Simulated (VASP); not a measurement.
# LiPb (Pm-3m) in VASP: further runs, part 2 of 2

VASP 6.6.1.

**3. Single point, r2SCAN**

Input file POSCAR:

```
LiPb
1.0
    3.5220000000      0.0000000000      0.0000000000
    0.0000000000      3.5220000000      0.0000000000
    0.0000000000      0.0000000000      3.5220000000
Li Pb
1 1
Direct
    0.5000000000      0.5000000000      0.5000000000
    0.0000000000      0.0000000000      0.0000000000
```

Input file INCAR.step1:

```
SYSTEM = LiPb
  ALGO = Normal
  EDIFF = 1E-4
  ENCUT = 520
  GGA = PE
  ISMEAR = 0
  LASPH = .True.
  LCHARG = .False.
  LREAL = .False.
  LWAVE = .True.
  NBANDS = 16
  NELM = 80
  PREC = Accurate
  SIGMA = 0.15
```

Input file INCAR.step2:

```
SYSTEM = LiPb
  ALGO = Normal
  EDIFF = 1E-6
  ENCUT = 520
  ISIF = 2
  ISMEAR = 0
  ISTART = 1
  LASPH = .True.
  LCHARG = .False.
  LMIXTAU = .True.
  LREAL = .False.
  LWAVE = .False.
  METAGGA = R2SCAN
  NBANDS = 16
  NELM = 80
  PREC = Accurate
  SIGMA = 0.15
```

Input file KPOINTS:

```
k-points
0
Gamma
  16 16 16
  0 0 0
```

Potentials or basis: VASP PAW PBE potentials, release 64 (Li_sv, Pb_d).

Started as:

```console
$ cat potpaw_PBE.64/Li_sv/POTCAR potpaw_PBE.64/Pb_d/POTCAR > POTCAR
$ cp INCAR.step1 INCAR
$ mpirun -np 1 vasp_std > vasp.out
$ cp INCAR.step2 INCAR
$ mpirun -np 1 vasp_std > vasp.out
```

OUTCAR:

```text
SYSTEM = LiPb
   EDIFF = 1E-6
   ENCUT = 520
   ISIF = 2
   ISMEAR = 0
   ISTART = 1
   LASPH = .True.
   LREAL = .False.
   METAGGA = R2SCAN
   NELM = 80
   PREC = Accurate

 ion  position               nearest neighbor table
   1  0.500  0.500  0.500-   2 3.05   2 3.05   2 3.05   2 3.05   2 3.05   2 3.05   2 3.05   2 3.05

   2  0.000  0.000  0.000-   1 3.05   1 3.05   1 3.05   1 3.05   1 3.05   1 3.05   1 3.05   1 3.05

  LATTYP: Found a simple cubic cell.
 ALAT       =     3.5220000000

  Lattice vectors:

 A1 = (   3.5220000000,   0.0000000000,   0.0000000000)
 A2 = (   0.0000000000,   3.5220000000,   0.0000000000)
 A3 = (   0.0000000000,   0.0000000000,   3.5220000000)

Analysis of symmetry for initial positions (statically):
=====================================================================
 Subroutine PRICEL returns:
 Original cell was already a primitive cell.

 Routine SETGRP: Setting up the symmetry group for a
 simple cubic supercell.

 Subroutine GETGRP returns: Found 48 space group operations
 (whereof 48 operations were pure point group operations)
 out of a pool of 48 trial point group operations.

The static configuration has the point symmetry O_h .

Analysis of symmetry for dynamics (positions and initial velocities):
=====================================================================
 Subroutine PRICEL returns:
 Original cell was already a primitive cell.

 Routine SETGRP: Setting up the symmetry group for a
 simple cubic supercell.

 Subroutine GETGRP returns: Found 48 space group operations
 (whereof 48 operations were pure point group operations)
 out of a pool of 48 trial point group operations.

The dynamic configuration has the point symmetry O_h .

 Subroutine INISYM returns: Found 48 space group operations
 (whereof 48 operations are pure point group operations),
 and found     1 'primitive' translations

[... 114 lines left out ...]
     AMIX_MAG =   1.60;   BMIX_MAG =  1.00
  volume/ion in A,a.u.               =      21.84       147.41
  Fermi-wavevector in a.u.,A,eV,Ry     =   1.195185  2.258572 19.435475  1.428467
  Thomas-Fermi vector in A             =   2.331157
   LORBIT       =      0    0 simple, 1 ext, 2 COOP (PROOUT), +10 PAW based schemes
   METAGGA = R2SCAN    functional components
   LHFCALC =     F    Hartree Fock is set to
   AEXX    =    0.0000 exact exchange contribution
   IVDW    =     0    specifies the selected vdW correction
   LEPSILON=     F    determine dielectric tensor
   LRPA    =     F    only Hartree local field effects (RPA)
 non-spin polarized calculation
 Gauss-broadening in eV      SIGMA  =   0.15
  energy-cutoff  :      520.00
  volume of cell :       43.69
 maximum number of plane-waves:      1208
 NGX is ok and might be reduce to    28
   NGX = 13   NGY = 13   NGZ = 13

 number of electron      17.0000015 magnetization

 Free energy of the ion-electron system (eV)
  ---------------------------------------------------
  ext. energy  EPLUGINS =         0.00000000
  ---------------------------------------------------
  free energy    TOTEN  =       -59.32576440 eV

  energy without entropy =      -59.31783644  energy(sigma->0) =      -59.32180042

 E-fermi :   5.6327     XC(G=0): -10.2523

 val. band max:        5.6210687378   @ k =   0.1875   0.1250   0.1250
 cond. band min:       5.6477381106   @ k =   0.4375   0.2500   0.0625
 fundamental gap:      0.0266693729
 Fermi energy:         5.6327143006

 k-point     1 :       0.0000    0.0000    0.0000
  band No.  band energies     occupation
      1     -42.8774      2.00000
      2     -11.8707      2.00000
      3     -11.8707      2.00000
      4     -11.5909      2.00000
      5     -11.5909      2.00000
      6     -11.5909      2.00000
[... 433 lines left out ...]
      3     -11.6979      2.00000
      4     -11.6787      2.00000
      5     -11.6103      2.00000
      6     -11.5957      2.00000
[... 8 lines left out ...]
     15      16.9020      0.00000
     16      17.2220      0.00000

 [... further k-points ...]

------------------------ aborting loop because EDIFF is reached ----------------------------------------

  FORCE on cell =-STRESS in cart. coord.  units (eV):
  Direction    XX          YY          ZZ          XY          YZ          ZX
  --------------------------------------------------------------------------------------
  -------------------------------------------------------------------------------------
  Total        0.1002333      0.1002333      0.1002333      0.0000000      0.0000000      0.0000000
  in kB        3.6758228      3.6758228      3.6758228      0.0000000      0.0000000      0.0000000
  external PRESSURE =       3.6758228 kB  Pullay stress =       0.0000000 kB

 VOLUME and BASIS-vectors are now :
 -----------------------------------------------------------------------------
  energy-cutoff  :      520.00
  volume of cell :       43.69
      direct lattice vectors                 reciprocal lattice vectors
     3.522000000  0.000000000  0.000000000     0.283929585  0.000000000  0.000000000
     0.000000000  3.522000000  0.000000000     0.000000000  0.283929585  0.000000000
     0.000000000  0.000000000  3.522000000     0.000000000  0.000000000  0.283929585

 POSITION                                       TOTAL-FORCE (eV/Angst)
 -----------------------------------------------------------------------------------
      1.76100      1.76100      1.76100         0.000000      0.000000      0.000000
      0.00000      0.00000      0.00000         0.000000      0.000000      0.000000
 -----------------------------------------------------------------------------------
    total drift:                                0.000000      0.000000      0.000000

  FREE ENERGIE OF THE ION-ELECTRON SYSTEM (eV)
  ---------------------------------------------------
  free  energy   TOTEN  =       -59.3257643969 eV

  energy  without entropy=      -59.3178364419  energy(sigma->0) =      -59.32180042
```

Wall time 5.1 min (1 thread of AMD EPYC 7R13 (Zen 3), shared host); peak memory 0.22 GiB.

What came out:

* Free energy: -59.3258 eV
* Band gap on the k mesh: zero (an odd number of electrons rules out a gap without spin polarisation)

Levels at points of the mesh, in eV from the Fermi level:
| k point | band 6 | band 7 | band 8 | band 9 | band 10 | band 11 | band 12 | band 13 |
| --- | --- | --- | --- | --- | --- | --- | --- | --- |
| (0.00, 0.00, 0.00) | -17.22 | -11.14 | 2.46 | 2.46 | 2.46 | 6.48 | 6.83 | 6.83 |
| (0.50, 0.00, 0.00) | -17.22 | -9.47 | -4.26 | 4.87 | 4.87 | 6.76 | 8.11 | 8.11 |
| (0.50, 0.50, 0.00) | -17.08 | -7.58 | -3.01 | -3.01 | 2.71 | 6.90 | 9.42 | 9.80 |
| (0.50, 0.50, 0.50) | -17.08 | -5.82 | -0.76 | -0.76 | -0.76 | 2.85 | 2.85 | 2.85 |

Caveat: the cutoff is under 1.25 times the usual one of these potentials, so pressure, stress and relaxed cells hold a basis-set (Pulay) error; the PAW data sets were made with another functional, which shifts forces and pressure a little; spin-orbit coupling is left out, which moves the levels of the heavy elements.

The gap in the log of VASP goes by the Fermi energy; the results here count the filled bands.